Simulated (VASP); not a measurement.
# ThTl3 (Pm-3m) in VASP: further runs

ThTl3 is run at these levels: PBEsol; tasks: single point, relaxation of cell and atoms.

All numbers are computed with VASP 6.6.1; they aren't measurements. Logs are shortened: lines on timing, memory, paths and dates and some standing lists are left out, and cuts for length are marked.

### 1 The cell of the first run

It takes space group Pm-3m (No. 221, cubic). Conventional cell: a = 4.745 Å, b = 4.745 Å, c = 4.745 Å, α = 90.00°, β = 90.00°, γ = 90.00°. Within 4.4 Å of Th (site symmetry m-3m) lie 12 Tl at 3.36 Å. Within 4.4 Å of Tl (site symmetry 4/mmm) lie 4 Th at 3.36 Å and 8 Tl at 3.36 Å.

### 2 Single point, PBEsol

INCAR reads:

```
  PREC = Accurate
  ENCUT = 520
  EDIFF = 1E-6
  ISMEAR = -1
  SIGMA = 0.05
  LREAL = False
  LASPH = True
  NELM = 100
  ALGO = Normal
  ISIF = 2
  LWAVE = False
  LCHARG = False
  GGA = PS
  NBANDS = 34
```

KPOINTS reads:

```
regular mesh
0
Gamma
  7 7 7
```

POSCAR reads:

```
ThTl3
1.0
    4.7448325571      0.0000000000      0.0000000000
    0.0000000000      4.7448325571      0.0000000000
    0.0000000000      0.0000000000      4.7448325571
Th Tl
1 3
Direct
    0.0000000000      0.0000000000      0.0000000000
    0.0000000000      0.5000000000      0.5000000000
    0.5000000000      0.0000000000      0.5000000000
    0.5000000000      0.5000000000      0.0000000000
```

Potentials or basis: VASP PAW PBE potentials, release 64 (Th, Tl_d).

Launch:

```
$ cat potpaw_PBE.64/Th/POTCAR potpaw_PBE.64/Tl_d/POTCAR > POTCAR
$ mpirun -np 1 vasp_std > vasp.out
```

OUTCAR:

```text
PREC = Accurate
   ENCUT = 520
   EDIFF = 1E-6
   ISMEAR = -1
   LREAL = False
   LASPH = True
   NELM = 100
   ISIF = 2
   GGA = PS

 ion  position               nearest neighbor table
   1  0.000  0.000  0.000-   2 3.36   3 3.36   4 3.36   2 3.36   3 3.36   2 3.36   4 3.36   2 3.36
                             3 3.36   4 3.36   3 3.36   4 3.36
   2  0.000  0.500  0.500-   1 3.36   3 3.36   4 3.36   1 3.36   4 3.36   1 3.36   3 3.36   1 3.36
                             3 3.36   4 3.36   4 3.36   3 3.36
   3  0.500  0.000  0.500-   1 3.36   2 3.36   4 3.36   1 3.36   4 3.36   2 3.36   4 3.36   4 3.36
                             1 3.36   2 3.36   1 3.36   2 3.36
   4  0.500  0.500  0.000-   1 3.36   2 3.36   3 3.36   2 3.36   3 3.36   1 3.36   3 3.36   3 3.36
                             1 3.36   2 3.36   2 3.36   1 3.36

  LATTYP: Found a simple cubic cell.
 ALAT       =     4.7448325571

  Lattice vectors:

 A1 = (   4.7448325571,   0.0000000000,   0.0000000000)
 A2 = (   0.0000000000,   4.7448325571,   0.0000000000)
 A3 = (   0.0000000000,   0.0000000000,   4.7448325571)

Analysis of symmetry for initial positions (statically):
=====================================================================
 Subroutine PRICEL returns:
 Original cell was already a primitive cell.

 Routine SETGRP: Setting up the symmetry group for a
 simple cubic supercell.

 Subroutine GETGRP returns: Found 48 space group operations
 (whereof 48 operations were pure point group operations)
 out of a pool of 48 trial point group operations.

The static configuration has the point symmetry O_h .

Analysis of symmetry for dynamics (positions and initial velocities):
=====================================================================
 Subroutine PRICEL returns:
 Original cell was already a primitive cell.

 Routine SETGRP: Setting up the symmetry group for a
 simple cubic supercell.

 Subroutine GETGRP returns: Found 48 space group operations
 (whereof 48 operations were pure point group operations)
 out of a pool of 48 trial point group operations.

The dynamic configuration has the point symmetry O_h .

 Subroutine INISYM returns: Found 48 space group operations
 (whereof 48 operations are pure point group operations),
 and found     1 'primitive' translations

----------------------------------------------------------------------------------------

                                     Primitive cell

  volume of cell :     106.8225

  direct lattice vectors                    reciprocal lattice vectors
     4.744832557  0.000000000  0.000000000     0.210755593  0.000000000  0.000000000
     0.000000000  4.744832557  0.000000000     0.000000000  0.210755593  0.000000000
     0.000000000  0.000000000  4.744832557     0.000000000  0.000000000  0.210755593

  length of vectors
     4.744832557  4.744832557  4.744832557     0.210755593  0.210755593  0.210755593

  position of ions in fractional coordinates (direct lattice)
     0.000000000  0.000000000  0.000000000
     0.000000000  0.500000000  0.500000000
     0.500000000  0.000000000  0.500000000
     0.500000000  0.500000000  0.000000000

  ion indices of the primitive-cell ions
   primitive index   ion index
                 1           1
                 2           2
                 3           3
                 4           4

----------------------------------------------------------------------------------------

 KPOINTS: regular mesh

Automatic generation of k-mesh.
 Grid dimensions read from file:
 generate k-points for:    7    7    7

 Generating k-lattice:

  Cartesian coordinates                     Fractional coordinates (reciprocal lattice)
     0.030107942  0.000000000  0.000000000     0.142857143  0.000000000  0.000000000
     0.000000000  0.030107942  0.000000000     0.000000000  0.142857143  0.000000000
     0.000000000  0.000000000  0.030107942     0.000000000  0.000000000  0.142857143

  Length of vectors
     0.030107942  0.030107942  0.030107942

  Shift w.r.t. Gamma in fractional coordinates (k-lattice)
     0.000000000  0.000000000  0.000000000

 Subroutine IBZKPT returns following result:
 ===========================================

 Found     20 irreducible k-points:

 Following reciprocal coordinates:
            Coordinates               Weight
  0.000000  0.000000  0.000000      1.000000
  0.142857  0.000000  0.000000      6.000000
  0.285714  0.000000  0.000000      6.000000
  0.428571  0.000000  0.000000      6.000000
  0.142857  0.142857  0.000000     12.000000
  0.285714  0.142857  0.000000     24.000000
[... 12 lines left out ...]
  0.428571  0.428571  0.285714     24.000000
  0.428571  0.428571  0.428571      8.000000
   k-points           NKPTS =     20   k-points in BZ     NKDIM =     20   number of bands    NBANDS=     34
   number of dos      NEDOS =    301   number of ions     NIONS =      4
   total plane-waves  NPLWV =  46656
   dimension x,y,z NGX =    36 NGY =   36 NGZ =   36
   dimension x,y,z NGXF=    72 NGYF=   72 NGZF=   72
   ions per type =               1   3
   NGX,Y,Z   is equivalent  to a cutoff of  12.61, 12.61, 12.61 a.u.
   NGXF,Y,Z  is equivalent  to a cutoff of  25.23, 25.23, 25.23 a.u.
 SYSTEM =  unknown system
   PREC   = accura    normal or accurate (medium, high low for compatibility)
   ISTART =      0    job   : 0-new  1-cont  2-samecut
   ICHARG =      2    charge: 1-file 2-atom 10-const
   ISPIN  =      1    spin polarized calculation?
   LNONCOLLINEAR =      F non collinear calculations
   LSORBIT =      F    spin-orbit coupling
   LASPH  =      T    aspherical Exc in radial PAW
   ENCUT  =  520.0 eV  38.22 Ry    6.18 a.u.   8.82  8.82  8.82*2*pi/ulx,y,z
   NELM   =    100;   NELMIN=  2; NELMDL= -5     # of ELM steps
   EDIFF  = 0.1E-05   stopping-criterion for ELM
   LREAL  =      F    real-space projection
   EDIFFG = 0.1E-04   stopping-criterion for IOM
   NSW    =      0    number of steps for IOM
   IBRION =     -1    ionic relax: 0-MD 1-quasi-New 2-CG
   NFREE  =      0    steps in history (QN), initial steepest desc. (CG)
   ISIF   =      2    stress and relaxation
   ISYM   =      2    0-nonsym 1-usesym 2-fastsym
   POTIM  = 0.5000    time-step for ionic-motion
   TEBEG  =    0.0;   TEEND  =   0.0 temperature during run
   PSTRESS=    0.0 pullay stress
   NELECT =      51.0000    total number of electrons
   NUPDOWN=      -1.0000    fix difference up-down
   EMIN   =  10.00;   EMAX   =-10.00  energy-range for DOS
   EFERMI =   0.00;   METHOD = LEGACY
   ISMEAR =    -1;   SIGMA  =   0.05  broadening in eV -4-tet -1-fermi 0-gaus
   EFERMI_NEDOS =   21; number of points for ismear=-14 and -15
   IALGO  =     38    algorithm
   IMIX   =      4    mixing-type and parameters
     AMIX     =   0.40;   BMIX     =  1.00
     AMIX_MAG =   1.60;   BMIX_MAG =  1.00
  volume/ion in A,a.u.               =      26.71       180.22
  Fermi-wavevector in a.u.,A,eV,Ry     =   1.279511  2.417925 22.274754  1.637148
  Thomas-Fermi vector in A             =   2.411992
   LORBIT       =      0    0 simple, 1 ext, 2 COOP (PROOUT), +10 PAW based schemes
   GGA     = PS    functional components
   LHFCALC =     F    Hartree Fock is set to
   AEXX    =    0.0000 exact exchange contribution
   IVDW    =     0    specifies the selected vdW correction
   LEPSILON=     F    determine dielectric tensor
   LRPA    =     F    only Hartree local field effects (RPA)
 non-spin polarized calculation
  energy-cutoff  :      520.00
  volume of cell :      106.82
 maximum number of plane-waves:      2897
 NGX is ok and might be reduce to    36
   NGX = 17   NGY = 17   NGZ = 17

 number of electron      51.0000002 magnetization

 Free energy of the ion-electron system (eV)
  ---------------------------------------------------
  ext. energy  EPLUGINS =         0.00000000
  ---------------------------------------------------
  free energy    TOTEN  =       -16.94128126 eV

  energy without entropy =      -16.92910407  energy(sigma->0) =      -16.93519267

 E-fermi :   7.8675     XC(G=0): -11.0668

 val. band max:        7.8571245101   @ k =   0.2857   0.1429   0.1429
 cond. band min:       7.9450088919   @ k =   0.2857   0.2857   0.2857
 fundamental gap:      0.0878843818
 Fermi energy:         7.8674789700

 k-point     1 :       0.0000    0.0000    0.0000
  band No.  band energies     occupation
      1     -32.2701      2.00000
      2     -10.1427      2.00000
      3     -10.1427      2.00000
      4     -10.1427      2.00000
      5      -4.0388      2.00000
      6      -4.0378      2.00000
[... 26 lines left out ...]
     33      10.1988      0.00000
     34      10.1988      0.00000

 k-point     2 :       0.1429    0.0000    0.0000
  band No.  band energies     occupation
      1     -32.2697      2.00000
      2     -10.1803      2.00000
      3     -10.1469      2.00000
      4     -10.1469      2.00000
      5      -4.0246      2.00000
      6      -4.0005      2.00000
[... 26 lines left out ...]
     33      10.1268      0.00000
     34      10.3971      0.00000

 k-point     3 :       0.2857    0.0000    0.0000
  band No.  band energies     occupation
      1     -32.2688      2.00000
      2     -10.2624      2.00000
      3     -10.1563      2.00000
      4     -10.1563      2.00000
      5      -3.9917      2.00000
      6      -3.8993      2.00000
[... 26 lines left out ...]
     33      10.0095      0.00000
     34      10.3061      0.00000
[... 556 lines left out ...]
 k-point    19 :       0.4286    0.4286    0.2857
  band No.  band energies     occupation
      1     -32.2656      2.00000
      2     -10.2583      2.00000
      3     -10.2497      2.00000
      4     -10.2141      2.00000
      5      -3.8686      2.00000
      6      -3.8138      2.00000
[... 26 lines left out ...]
     33       9.9256      0.00000
     34      10.7311      0.00000

 k-point    20 :       0.4286    0.4286    0.4286
  band No.  band energies     occupation
      1     -32.2651      2.00000
      2     -10.2424      2.00000
      3     -10.2330      2.00000
      4     -10.2330      2.00000
      5      -3.8943      2.00000
      6      -3.8895      2.00000
[... 26 lines left out ...]
     33       9.9269      0.00000
     34      10.9687      0.00000

------------------------ aborting loop because EDIFF is reached ----------------------------------------

  FORCE on cell =-STRESS in cart. coord.  units (eV):
  Direction    XX          YY          ZZ          XY          YZ          ZX
  --------------------------------------------------------------------------------------
  -------------------------------------------------------------------------------------
  Total       -0.0294939     -0.0294939     -0.0294939      0.0000000      0.0000000     -0.0000000
  in kB       -0.4423638     -0.4423638     -0.4423638      0.0000000      0.0000000     -0.0000000
  external PRESSURE =      -0.4423638 kB  Pullay stress =       0.0000000 kB

 VOLUME and BASIS-vectors are now :
 -----------------------------------------------------------------------------
  energy-cutoff  :      520.00
  volume of cell :      106.82
      direct lattice vectors                 reciprocal lattice vectors
     4.744832557  0.000000000  0.000000000     0.210755593  0.000000000  0.000000000
     0.000000000  4.744832557  0.000000000     0.000000000  0.210755593  0.000000000
     0.000000000  0.000000000  4.744832557     0.000000000  0.000000000  0.210755593

 POSITION                                       TOTAL-FORCE (eV/Angst)
 -----------------------------------------------------------------------------------
      0.00000      0.00000      0.00000         0.000000      0.000000      0.000000
      0.00000      2.37242      2.37242         0.000000      0.000000      0.000000
      2.37242      0.00000      2.37242         0.000000      0.000000      0.000000
      2.37242      2.37242      0.00000         0.000000      0.000000      0.000000
 -----------------------------------------------------------------------------------
    total drift:                                0.000000      0.000000      0.000000

  FREE ENERGIE OF THE ION-ELECTRON SYSTEM (eV)
  ---------------------------------------------------
  free  energy   TOTEN  =       -16.9412812567 eV

  energy  without entropy=      -16.9291040743  energy(sigma->0) =      -16.93519267
```

Wall time 90 s (1 thread of AMD EPYC 9R45 (Zen 5), shared host); peak memory 0.21 GiB.

Results:

```yaml
Free_energy: -16.9413 eV
Pressure: 0.0 GPa
```

Caveat: the PAW data sets were made with another functional, which shifts forces and pressure a little; spin-orbit coupling is left out, which moves the levels of the heavy elements.

### 3 Relaxation of cell and atoms, PBEsol

This run uses another cell than the first one, of 27.83 Å³/atom, 1.042 times its volume.

INCAR reads:

```
SYSTEM = ThTl3
PREC     = Accurate       ! precision mode
ENCUT    = 600            ! plane-wave cutoff, eV
EDIFF    = 1E-6           ! SCF threshold, eV
ISMEAR   = -1             ! smearing method
SIGMA    = 0.05           ! smearing width, eV
LREAL    = .False.        ! projectors in reciprocal space
LASPH    = .True.         ! aspherical terms in the spheres
NELM     = 100            ! most SCF steps
ALGO     = Normal         ! electronic algorithm
ISIF     = 3              ! what is computed and relaxed
LWAVE    = .False.        ! write WAVECAR
LCHARG   = .False.        ! write CHGCAR
GGA      = PS             ! functional
IBRION   = 2              ! ionic algorithm
NSW      = 100            ! ionic steps
EDIFFG   = -0.005         ! ionic threshold
```

KPOINTS reads:

```
Automatic mesh
0
Gamma
  7 7 7
  0 0 0
```

POSCAR reads:

```
ThTl3
1.0
    4.8104808493      0.0000000000      0.0000000000
    0.0000000000      4.8104808493      0.0000000000
    0.0000000000      0.0000000000      4.8104808493
Th Tl
1 3
Direct
    0.0000000000      0.0000000000      0.0000000000
    0.0000000000      0.5000000000      0.5000000000
    0.5000000000      0.0000000000      0.5000000000
    0.5000000000      0.5000000000      0.0000000000
```

Potentials or basis: VASP PAW PBE potentials, release 64 (Th, Tl_d).

Launch:

```
$ cat potpaw_PBE.64/Th/POTCAR potpaw_PBE.64/Tl_d/POTCAR > POTCAR
$ mpirun -np 1 vasp_std > vasp.out
```

OUTCAR:

```text
SYSTEM = ThTl3
   PREC = Accurate
   ENCUT = 600
   EDIFF = 1E-6
   ISMEAR = -1
   LREAL = .False.
   LASPH = .True.
   NELM = 100
   ISIF = 3
   GGA = PS
   IBRION = 2
   NSW = 100
   EDIFFG = -0.005

 ion  position               nearest neighbor table
   1  0.000  0.000  0.000-   2 3.40   3 3.40   4 3.40   2 3.40   3 3.40   2 3.40   4 3.40   2 3.40
                             3 3.40   4 3.40   3 3.40   4 3.40
   2  0.000  0.500  0.500-   1 3.40   3 3.40   4 3.40   1 3.40   4 3.40   1 3.40   3 3.40   1 3.40
                             3 3.40   4 3.40   4 3.40   3 3.40
   3  0.500  0.000  0.500-   1 3.40   2 3.40   4 3.40   1 3.40   4 3.40   2 3.40   4 3.40   4 3.40
                             1 3.40   2 3.40   1 3.40   2 3.40
   4  0.500  0.500  0.000-   1 3.40   2 3.40   3 3.40   2 3.40   3 3.40   1 3.40   3 3.40   3 3.40
                             1 3.40   2 3.40   2 3.40   1 3.40

  LATTYP: Found a simple cubic cell.
 ALAT       =     4.8104808493

  Lattice vectors:

 A1 = (   4.8104808493,   0.0000000000,   0.0000000000)
 A2 = (   0.0000000000,   4.8104808493,   0.0000000000)
 A3 = (   0.0000000000,   0.0000000000,   4.8104808493)

Analysis of symmetry for initial positions (statically):
=====================================================================
[... 163 lines left out ...]

 number of electron      51.0000011 magnetization

 Free energy of the ion-electron system (eV)
  ---------------------------------------------------
  ext. energy  EPLUGINS =         0.00000000
  ---------------------------------------------------
  free energy    TOTEN  =       -16.90357924 eV

  energy without entropy =      -16.88945746  energy(sigma->0) =      -16.89651835

------------------------ aborting loop because EDIFF is reached ----------------------------------------

  FORCE on cell =-STRESS in cart. coord.  units (eV):
  Direction    XX          YY          ZZ          XY          YZ          ZX
  --------------------------------------------------------------------------------------
  -------------------------------------------------------------------------------------
  Total       -1.8304031     -1.8304031     -1.8304031      0.0000000      0.0000000     -0.0000000
  in kB      -26.3446143    -26.3446143    -26.3446143      0.0000000      0.0000000     -0.0000000
  external PRESSURE =     -26.3446143 kB  Pullay stress =       0.0000000 kB
[... 63 lines left out ...]
--------------------------------------- Ionic step        3  -------------------------------------------

 number of electron      51.0000012 magnetization

 Free energy of the ion-electron system (eV)
  ---------------------------------------------------
  ext. energy  EPLUGINS =         0.00000000
  ---------------------------------------------------
  free energy    TOTEN  =       -16.94191655 eV

  energy without entropy =      -16.92972920  energy(sigma->0) =      -16.93582287

 E-fermi :   7.8642     XC(G=0): -11.0654

 val. band max:        7.8537882536   @ k =   0.2857   0.1429   0.1429
 cond. band min:       7.9417754543   @ k =   0.2857   0.2857   0.2857
 fundamental gap:      0.0879872007
 Fermi energy:         7.8641929184

 k-point     1 :       0.0000    0.0000    0.0000
  band No.  band energies     occupation
      1     -32.2738      2.00000
      2     -10.1461      2.00000
      3     -10.1461      2.00000
      4     -10.1461      2.00000
      5      -4.0416      2.00000
      6      -4.0406      2.00000
[... 680 lines left out ...]
  FREE ENERGIE OF THE ION-ELECTRON SYSTEM (eV)
  ---------------------------------------------------
  free  energy   TOTEN  =       -16.9419165463 eV

  energy  without entropy=      -16.9297291987  energy(sigma->0) =      -16.93582287

 reached required accuracy - stopping structural energy minimisation
```

Wall time 3.9 min (1 thread of AMD EPYC 9R45 (Zen 5), shared host); peak memory 0.26 GiB.

Results:

- Free energy: -16.9419 eV
- Relaxed volume: 26.71 Å³/atom
- Relaxed cell: a = 4.745 Å, b = 4.745 Å, c = 4.745 Å, α = 90.00°, β = 90.00°, γ = 90.00°
- Space group after relaxing (to 0.05 Å): Pm-3m (No. 221)
- Energy gained by relaxing: 9.6 meV/atom
- Ionic steps: 3
- Pressure after relaxing: 0.0 GPa

The path:
| step | energy change (eV) | largest force (eV/Å) | pressure (GPa) | volume (Å³) |
| --- | --- | --- | --- | --- |
| 1 | 0.0000 | 0.0000 | -2.63 | 111.32 |
| 2 | -0.0219 | 0.0000 | 1.97 | 104.11 |
| 3 | -0.0383 | 0.0000 | 0.00 | 106.85 |

Final structure:
```cif
data_structure
_symmetry_space_group_name_H-M 'P 1'
_symmetry_Int_Tables_number 1
_cell_length_a 4.7453
_cell_length_b 4.7453
_cell_length_c 4.7453
_cell_angle_alpha 90.000
_cell_angle_beta 90.000
_cell_angle_gamma 90.000
_cell_volume 106.85
loop_
_atom_site_label
_atom_site_type_symbol
_atom_site_fract_x
_atom_site_fract_y
_atom_site_fract_z
_atom_site_occupancy
Th1 Th 0.00000 0.00000 0.00000 1
Tl1 Tl 0.00000 0.50000 0.50000 1
Tl2 Tl 0.50000 0.00000 0.50000 1
Tl3 Tl 0.50000 0.50000 0.00000 1
```

Caveat: the PAW data sets were made with another functional, which shifts forces and pressure a little; spin-orbit coupling is left out, which moves the levels of the heavy elements.

(Part 1 of 2 ends here.)
